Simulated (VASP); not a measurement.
# HCl on the (0 0 1) face of TiS2, part 4 of 5

Does HCl stick to the (0 0 1) face of TiS2, and does it stay whole? The molecule starts over a hollow site, tilted. The start is a cell from a database of measured crystal structures.

VASP 6.6.1, plane waves and PAW; the level of theory is named at each step.

So far. Step 4 (The free molecule): The run ended after 3 ionic steps, 0.001 eV below its first step, once the forces on the free atoms met EDIFFG = -0.03. Step 4 (The free molecule): Energy at zero smearing: -6.10640 eV.

The database entry behind the starting cell is an old determination (1949), so it need not match the best structure at ambient conditions.

### Step 5. Relaxing the adsorbed molecule

This step: revPBE with D3(BJ), no spin polarisation; plane waves and PAW (S, Ti, Cl, H) (VASP 6.6.1).

System of this step: Ti4HS8Cl. The cell holds 14 atoms: 8 S, 4 Ti, 1 Cl and 1 H. Its edges and angles: a = 6.824 Å, b = 6.824 Å, c = 22.060 Å, α = 90.0°, β = 90.0°, γ = 120.0°. It derives from TiS2. HCl (tilted) over a hollow site of the (0 0 1) slab of TiS2, cut from the database cell. Vacuum lies along c.

The molecule is set on the slab as cut, not on the relaxed one, and relaxes with the free layers. ISYM = 0 lifts the symmetry, but a start on a mirror plane can still stay on it.

INCAR reads:

```
SYSTEM = Ti4HS8Cl
PREC = Normal
ENCUT = 300
EDIFF = 1E-05
NELM = 120
ISMEAR = 0
SIGMA = 0.05
LREAL = Auto
ALGO = Fast
GGA = RE
IVDW = 12
LORBIT = 11
LWAVE = .FALSE.
LCHARG = .FALSE.
NCORE = 4
IBRION = 2
NSW = 60
ISIF = 2
EDIFFG = -0.03
POTIM = 0.4
IDIPOL = 3
LDIPOL = .TRUE.
DIPOL = 0.5 0.5 0.456
ISYM = 0
```

POSCAR reads:

```
Ti4HS8Cl
1.0
    6.8240011452      0.0000000000      0.0000000000
   -3.4120005726      5.9097583472      0.0000000000
    0.0000000000      0.0000000000     22.0599000000
S Ti Cl H
8 4 1 1
Selective dynamics
Direct
    0.3333333300      0.1666666700      0.3667287700  F F F
    0.3333333300      0.6666666700      0.3667287700  F F F
    0.8333333300      0.1666666700      0.3667287700  F F F
    0.8333333300      0.6666666700      0.3667287700  F F F
    0.1666666700      0.3333333300      0.4958091400  T T T
    0.1666666700      0.8333333300      0.4958091400  T T T
    0.6666666700      0.3333333300      0.4958091400  T T T
    0.6666666700      0.8333333300      0.4958091400  T T T
    0.0000000000      0.0000000000      0.4312689500  T T T
    0.0000000000      0.5000000000      0.4312689500  T T T
    0.5000000000      0.0000000000      0.4312689500  T T T
    0.5000000000      0.5000000000      0.4312689500  T T T
    0.8333333300      0.6666666700      0.5783117800  T T T
    0.8955947600      0.7272418600      0.6332712300  T T T
```

KPOINTS reads:

```
Automatic mesh
0
Gamma
3 3 1
0 0 0
```

PAW data sets: S, Ti, Cl and H (PBE family, release 64).

On the command line:

```bash
mpirun -np 4 vasp_std
```

Output:

```text
[banner, memory and clock lines left out]
running    4 mpi-ranks, on    1 nodes
 distrk:  each k-point on    4 cores,    1 groups
 distr:  one band on    4 cores,    1 groups

 POSCAR found type information on POSCAR S TiClH
 POSCAR found :  4 types and      14 ions
 [... a notice as in an earlier step ...]

 LDA part: xc-table for (Slater+PW92), standard interpolation
 POSCAR, INCAR and KPOINTS ok, starting setup
 FFT: planning ... GRIDC
 FFT: planning ... GRID_SOFT
 FFT: planning ... GRID
 WAVECAR not read
 entering main loop
       N       E                     dE             d eps       ncg     rms          rms(c)
DAV:   1     0.546275882661E+03    0.54628E+03   -0.18216E+04   448   0.789E+02
DAV:   2     0.225097996214E+02   -0.52377E+03   -0.51592E+03   636   0.231E+02
DAV:   3    -0.905658591367E+02   -0.11308E+03   -0.11065E+03   544   0.112E+02
DAV:   4    -0.957930661560E+02   -0.52272E+01   -0.52128E+01   500   0.297E+01
DAV:   5    -0.959725948908E+02   -0.17953E+00   -0.17945E+00   656   0.567E+00    0.377E+01
RMM:   6    -0.828658596087E+02    0.13107E+02   -0.12298E+02   482   0.448E+01    0.145E+01
RMM:   7    -0.807466006249E+02    0.21193E+01   -0.30729E+01   440   0.303E+01    0.169E+01
RMM:   8    -0.799376056765E+02    0.80899E+00   -0.12725E+01   447   0.176E+01    0.604E+00
RMM:   9    -0.799568605588E+02   -0.19255E-01   -0.26872E+00   491   0.617E+00    0.171E+00
RMM:  10    -0.799030618742E+02    0.53799E-01   -0.47788E-01   464   0.251E+00    0.150E+00
RMM:  11    -0.798817603267E+02    0.21302E-01   -0.22392E-01   466   0.229E+00    0.757E-01
RMM:  12    -0.798774243886E+02    0.43359E-02   -0.78770E-02   459   0.123E+00    0.569E-01
RMM:  13    -0.798776409763E+02   -0.21659E-03   -0.23733E-02   503   0.570E-01    0.435E-01
RMM:  14    -0.798775372293E+02    0.10375E-03   -0.42157E-03   449   0.273E-01    0.357E-01
RMM:  15    -0.798763423494E+02    0.11949E-02   -0.88157E-03   462   0.421E-01    0.215E-01
RMM:  16    -0.798758874109E+02    0.45494E-03   -0.23463E-03   446   0.265E-01    0.763E-02
RMM:  17    -0.798761157313E+02   -0.22832E-03   -0.10096E-03   497   0.942E-02    0.512E-02
RMM:  18    -0.798765955120E+02   -0.47978E-03   -0.11185E-03   467   0.113E-01    0.702E-02
RMM:  19    -0.798770471587E+02   -0.45165E-03   -0.98343E-04   483   0.106E-01    0.329E-02
RMM:  20    -0.798772288000E+02   -0.18164E-03   -0.35585E-04   464   0.756E-02    0.334E-02
RMM:  21    -0.798774352988E+02   -0.20650E-03   -0.12178E-04   404   0.579E-02    0.165E-02
RMM:  22    -0.798776163677E+02   -0.18107E-03   -0.44568E-05   343   0.250E-02    0.152E-02
RMM:  23    -0.798776638549E+02   -0.47487E-04   -0.13367E-05   264   0.169E-02    0.787E-03
RMM:  24    -0.798778002926E+02   -0.13644E-03   -0.20413E-05   265   0.137E-02    0.929E-03
RMM:  25    -0.798778902891E+02   -0.89996E-04   -0.11304E-05   261   0.149E-02    0.292E-03
RMM:  26    -0.798779136960E+02   -0.23407E-04   -0.36752E-06   239   0.795E-03    0.370E-03
RMM:  27    -0.798779249191E+02   -0.11223E-04   -0.10265E-06   174   0.447E-03    0.247E-03
RMM:  28    -0.798779315348E+02   -0.66156E-05   -0.75413E-07   164   0.413E-03
   1 F= -.87092878E+02 E0= -.87086548E+02  d E =-.870929E+02
 curvature:   0.00 expect dE= 0.000E+00 dE for cont linesearch  0.000E+00
 trial: gam= 0.00000 g(F)=  0.504E+00 g(S)=  0.000E+00 ort = 0.000E+00 (trialstep = 0.100E+01)
 search vector abs. value=  0.504E+00
 bond charge predicted
       N       E                     dE             d eps       ncg     rms          rms(c)
DAV:   1    -0.800262585883E+02   -0.14833E+00   -0.31745E+01   456   0.175E+01    0.704E+00
RMM:   2    -0.801797191433E+02   -0.15346E+00   -0.18346E+00   443   0.611E+00    0.199E+00
RMM:   3    -0.802007873041E+02   -0.21068E-01   -0.37853E-01   446   0.343E+00    0.186E+00
RMM:   4    -0.802063716535E+02   -0.55843E-02   -0.15149E-01   456   0.214E+00    0.231E+00
RMM:   5    -0.802015500928E+02    0.48216E-02   -0.49340E-02   440   0.128E+00    0.107E+00
RMM:   6    -0.801982750000E+02    0.32751E-02   -0.33549E-02   446   0.888E-01    0.350E-01
RMM:   7    -0.801996684821E+02   -0.13935E-02   -0.11344E-02   540   0.369E-01    0.442E-01
RMM:   8    -0.801987280795E+02    0.94040E-03   -0.15668E-03   445   0.155E-01    0.248E-01
RMM:   9    -0.801990479034E+02   -0.31982E-03   -0.10593E-02   532   0.255E-01    0.159E-01
RMM:  10    -0.801987663844E+02    0.28152E-03   -0.45160E-04   436   0.954E-02    0.822E-02
RMM:  11    -0.801986683531E+02    0.98031E-04   -0.35731E-04   415   0.574E-02    0.997E-02
RMM:  12    -0.801986421012E+02    0.26252E-04   -0.22509E-04   434   0.489E-02    0.965E-02
RMM:  13    -0.801986476952E+02   -0.55940E-05   -0.16188E-04   433   0.397E-02    0.502E-02
RMM:  14    -0.801986583775E+02   -0.10682E-04   -0.18826E-05   278   0.195E-02    0.138E-02
RMM:  15    -0.801986637676E+02   -0.53900E-05   -0.33673E-06   246   0.978E-03
   2 F= -.87405888E+02 E0= -.87400238E+02  d E =-.313010E+00
[... from here on, the cycles between the ionic steps are left out ...]
   3 F= -.87422001E+02 E0= -.87416890E+02  d E =-.329123E+00
   4 F= -.87591206E+02 E0= -.87587081E+02  d E =-.169205E+00
   5 F= -.87774191E+02 E0= -.87771583E+02  d E =-.352190E+00
   6 F= -.87830847E+02 E0= -.87828198E+02  d E =-.566558E-01
   7 F= -.87956960E+02 E0= -.87954270E+02  d E =-.182768E+00
   8 F= -.88028866E+02 E0= -.88026394E+02  d E =-.254675E+00
   9 F= -.88106805E+02 E0= -.88105205E+02  d E =-.779387E-01
  10 F= -.88157802E+02 E0= -.88157348E+02  d E =-.128936E+00
  11 F= -.88206803E+02 E0= -.88206506E+02  d E =-.490005E-01
  12 F= -.88258336E+02 E0= -.88258242E+02  d E =-.100533E+00
  13 F= -.88258820E+02 E0= -.88258717E+02  d E =-.101018E+00
  14 F= -.88279903E+02 E0= -.88279801E+02  d E =-.210825E-01
  15 F= -.88331698E+02 E0= -.88331605E+02  d E =-.728774E-01
  16 F= -.88382410E+02 E0= -.88382355E+02  d E =-.123589E+00
  17 F= -.88399494E+02 E0= -.88399450E+02  d E =-.170848E-01
  18 F= -.88400115E+02 E0= -.88400069E+02  d E =-.177056E-01
  19 F= -.88410129E+02 E0= -.88410093E+02  d E =-.100141E-01
  20 F= -.88418804E+02 E0= -.88418789E+02  d E =-.186884E-01
  21 F= -.88419689E+02 E0= -.88419671E+02  d E =-.195740E-01
  22 F= -.88425053E+02 E0= -.88425044E+02  d E =-.536371E-02
  23 F= -.88425097E+02 E0= -.88425090E+02  d E =-.540831E-02
  24 F= -.88427731E+02 E0= -.88427728E+02  d E =-.263371E-02
  25 F= -.88427882E+02 E0= -.88427878E+02  d E =-.278443E-02
  26 F= -.88428968E+02 E0= -.88428965E+02  d E =-.108571E-02
  27 F= -.88430080E+02 E0= -.88430078E+02  d E =-.219796E-02
  28 F= -.88430697E+02 E0= -.88430696E+02  d E =-.617232E-03
  29 F= -.88430824E+02 E0= -.88430823E+02  d E =-.744441E-03
  30 F= -.88431478E+02 E0= -.88431477E+02  d E =-.653764E-03
  31 F= -.88432393E+02 E0= -.88432393E+02  d E =-.156895E-02
  32 F= -.88432112E+02 E0= -.88432112E+02  d E =-.128769E-02
  33 F= -.88432626E+02 E0= -.88432626E+02  d E =-.180196E-02
  34 F= -.88433330E+02 E0= -.88433330E+02  d E =-.704146E-03
  35 F= -.88433341E+02 E0= -.88433341E+02  d E =-.714912E-03
  36 F= -.88434199E+02 E0= -.88434199E+02  d E =-.858106E-03
  37 F= -.88434926E+02 E0= -.88434925E+02  d E =-.158433E-02
  38 F= -.88435753E+02 E0= -.88435752E+02  d E =-.827204E-03
  39 F= -.88435792E+02 E0= -.88435791E+02  d E =-.866115E-03
  40 F= -.88436457E+02 E0= -.88436456E+02  d E =-.665197E-03
  41 F= -.88436586E+02 E0= -.88436584E+02  d E =-.794213E-03
  42 F= -.88436850E+02 E0= -.88436848E+02  d E =-.264027E-03
  43 F= -.88437265E+02 E0= -.88437263E+02  d E =-.679256E-03
  44 F= -.88437311E+02 E0= -.88437309E+02  d E =-.725212E-03
  45 F= -.88437433E+02 E0= -.88437431E+02  d E =-.847396E-03
  46 F= -.88437668E+02 E0= -.88437666E+02  d E =-.234813E-03
  47 F= -.88437683E+02 E0= -.88437681E+02  d E =-.249507E-03
  48 F= -.88438070E+02 E0= -.88438069E+02  d E =-.387568E-03
  49 F= -.88438486E+02 E0= -.88438485E+02  d E =-.803386E-03
  50 F= -.88438693E+02 E0= -.88438692E+02  d E =-.206606E-03
  51 F= -.88438747E+02 E0= -.88438746E+02  d E =-.260738E-03
  52 F= -.88438940E+02 E0= -.88438939E+02  d E =-.192930E-03
  53 F= -.88439067E+02 E0= -.88439066E+02  d E =-.319757E-03
  54 F= -.88439080E+02 E0= -.88439079E+02  d E =-.333109E-03
  55 F= -.88439202E+02 E0= -.88439201E+02  d E =-.121947E-03
  56 F= -.88439201E+02 E0= -.88439200E+02  d E =-.120984E-03
 curvature:  -1.65 expect dE=-0.247E-03 dE for cont linesearch -0.829E-06
 trial: gam= 0.78358 g(F)=  0.150E-03 g(S)=  0.000E+00 ort = 0.166E-04 (trialstep = 0.106E+01)
 search vector abs. value=  0.511E-03
 bond charge predicted
       N       E                     dE             d eps       ncg     rms          rms(c)
DAV:   1    -0.815312756790E+02   -0.30307E-03   -0.24290E-02   440   0.487E-01    0.125E-01
RMM:   2    -0.815313514206E+02   -0.75742E-04   -0.10434E-03   443   0.135E-01    0.310E-02
RMM:   3    -0.815313701327E+02   -0.18712E-04   -0.24026E-04   471   0.677E-02    0.469E-02
RMM:   4    -0.815313681071E+02    0.20256E-05   -0.41943E-05   329   0.343E-02
  57 F= -.88439315E+02 E0= -.88439314E+02  d E =-.114046E-03
 trial-energy change:   -0.000114  1 .order   -0.000110   -0.000172   -0.000047
 step:   1.4589(harm=  1.4589)  dis= 0.00319  next Energy=   -88.439320 (dE=-0.119E-03)
 reached required accuracy - stopping structural energy minimisation
```

The job ended after 6.5 min (4 MPI ranks of Intel Xeon Platinum 8259CL at 2.50GHz (Skylake/Cascade Lake), shared host; peak memory 0.71 GiB; 26 min of CPU time).

Parts of OUTCAR (step 5):

```text
   k-points           NKPTS =      5   k-points in BZ     NKDIM =      5   number of bands    NBANDS=     44

   NELECT =      72.0000    total number of electrons

 Edisp (eV)   -6.90823

 dipolmoment           0.000000      0.000000     -0.087818 electrons x Angstroem

 E-fermi :  -2.9533

 k-point     1 :       0.0000    0.0000    0.0000
  band No.  band energies     occupation
    ...
     32      -4.2808      2.00000
     33      -4.2502      2.00000
     34      -4.2003      2.00000
     35      -3.1114      1.99999
     36      -3.0973      1.99995
     37      -2.8107      0.00005
     38      -2.5703      0.00000
     39      -2.5537      0.00000
     40      -2.4144      0.00000
     41      -2.4102      0.00000
    ...

 Edisp (eV)   -6.90795

  Total      -5.45401    -5.27104    -0.65758    -0.00765     0.16393     0.02974
  in kB      -9.82231    -9.49280    -1.18426    -0.01378     0.29523     0.05356
  external pressure =       -6.83 kB  Pullay stress =        0.00 kB

 POSITION                                       TOTAL-FORCE (eV/Angst)
 -----------------------------------------------------------------------------------
      1.70600      0.98496      8.09000        -0.030918     -0.000064      0.071242
     -0.00000      3.93984      8.09000         0.023040     -0.203964     -0.025805
      5.11800      0.98496      8.09000        -0.132220      0.070651     -0.038728
      3.41200      3.93984      8.09000         0.137065      0.101967     -0.008260
      0.00905      1.99507     10.94262        -0.008690     -0.007101      0.004524
     -1.73228      4.91707     10.93919        -0.007226      0.003149      0.003685
      3.42832      1.94269     10.92981         0.005024     -0.003894     -0.007061
      1.70345      4.92412     10.91762         0.006651      0.011099     -0.000794
      3.46564      5.81446      9.51024        -0.006308      0.007601      0.005026
      5.11216      2.95361      9.51872         0.010586     -0.002864     -0.005596
      3.46744      0.08490      9.49851        -0.002920      0.001982      0.005284
      1.59884      2.95422      9.51147        -0.001047     -0.000039     -0.004304
      3.32261      3.57825     14.04452         0.009997      0.011998      0.006295
      3.76721      4.68788     14.52742        -0.003036      0.009480     -0.005508
 -----------------------------------------------------------------------------------
    total drift:                               -0.002455     -0.001894     -0.029752

  FREE ENERGIE OF THE ION-ELECTRON SYSTEM (eV)
  ---------------------------------------------------
  free  energy   TOTEN  =       -88.4393150089 eV

  energy  without entropy=      -88.4393131658  energy(sigma->0) =      -88.43931409

 vacuum level on the upper side and lower side of the slab         2.227         2.582

[... 4 parts as in an earlier step ...]

[... 9 further parts left out ...]
```

The gap is read on the k-mesh alone, so it is an upper bound where the band edges lie off the mesh.

The steps of the relaxation (22 of 57):

| step | energy less that of the first step (eV) | largest force (eV/Å) |
| --- | --- | --- |
| 1 | 0.0000 | 2.8258 |
| 4 | -0.4983 | 2.7742 |
| 6 | -0.7380 | 1.1416 |
| 9 | -1.0139 | 0.8893 |
| 12 | -1.1655 | 0.7386 |
| 14 | -1.1870 | 0.6381 |
| 17 | -1.3066 | 0.5079 |
| 20 | -1.3259 | 0.2713 |
| 22 | -1.3322 | 0.2727 |
| 25 | -1.3350 | 0.1002 |
| 28 | -1.3378 | 0.0713 |
| 30 | -1.3386 | 0.1347 |
| 33 | -1.3397 | 0.1533 |
| 36 | -1.3413 | 0.1050 |
| 38 | -1.3429 | 0.1222 |
| 41 | -1.3437 | 0.0519 |
| 44 | -1.3444 | 0.0690 |
| 46 | -1.3448 | 0.0554 |
| 49 | -1.3456 | 0.0586 |
| 52 | -1.3461 | 0.0319 |
| 54 | -1.3462 | 0.0434 |
| 57 | -1.3464 | 0.0168 |

The atoms that moved most (Å):

| atom | dx | dy | dz | length |
| --- | --- | --- | --- | --- |
| Cl13 | -0.089 | -0.362 | 1.287 | 1.340 |
| H14 | 0.137 | 0.390 | 0.558 | 0.694 |
| Ti9 | 0.054 | -0.095 | -0.004 | 0.109 |
| Ti12 | -0.107 | -0.001 | -0.002 | 0.107 |
| Ti11 | 0.055 | 0.085 | -0.015 | 0.103 |
| S7 | 0.016 | -0.027 | -0.008 | 0.033 |
| S6 | -0.026 | -0.008 | 0.002 | 0.027 |
| S5 | 0.009 | 0.025 | 0.005 | 0.027 |

The relaxed structure:

```xyz
14
Lattice="6.8240 0.0000 0.0000 -3.4120 5.9098 0.0000 0.0000 0.0000 22.0599" Properties=species:S:1:pos:R:3
S     1.7060    0.9850    8.0900
S     0.0000    3.9398    8.0900
S     5.1180    0.9850    8.0900
S     3.4120    3.9398    8.0900
S     0.0090    1.9951   10.9426
S    -1.7323    4.9171   10.9392
S     3.4283    1.9427   10.9298
S     1.7034    4.9241   10.9176
Ti    0.0536   -0.0953    9.5102
Ti   -1.7118    2.9536    9.5187
Ti    3.4674    0.0849    9.4985
Ti    1.5988    2.9542    9.5115
Cl    3.3226    3.5782   14.0445
H     3.7672    4.6879   14.5274
```

A gap read on the k-mesh alone can miss the band edges.

This step gave:

```
electronic cycles              : 457
electrons                      : 72
free energy (TOTEN)            : -88.4393 eV
Fermi energy                   : -2.953 eV
metallic                       : no
dipole moment                  : 0, 0, -0.08782 e·Å
gap on the k-mesh              : 0.2866 eV
least direct gap on the k-mesh : 0.2866 eV
```

The run ended after 57 ionic steps, 1.346 eV below its first step, once the forces on the free atoms met EDIFFG = -0.03.

VASP counts the dipole in electrons times Å, so a positive number points the physical dipole along −c.

[end of part 4 of 5]

[Lines on the potential files, build, host, timing and source positions are cut from VASP's logs without a mark.]

[Logs are printed without paths, hosts, clocks, repeated set-up lines and the standing remarks that a program may print on its own settings, such as how far it seeks lower states.]

[Hosts, paths, dates, database ids (printed as entryN), source tags and the programs' standing remarks are cut or masked in the printed files.]

[Runs that stopped without an error message from VASP are left out.]

[In band tables of VASP the shares of atoms and orbitals are scaled to a sum of 1 inside the atoms' spheres.]
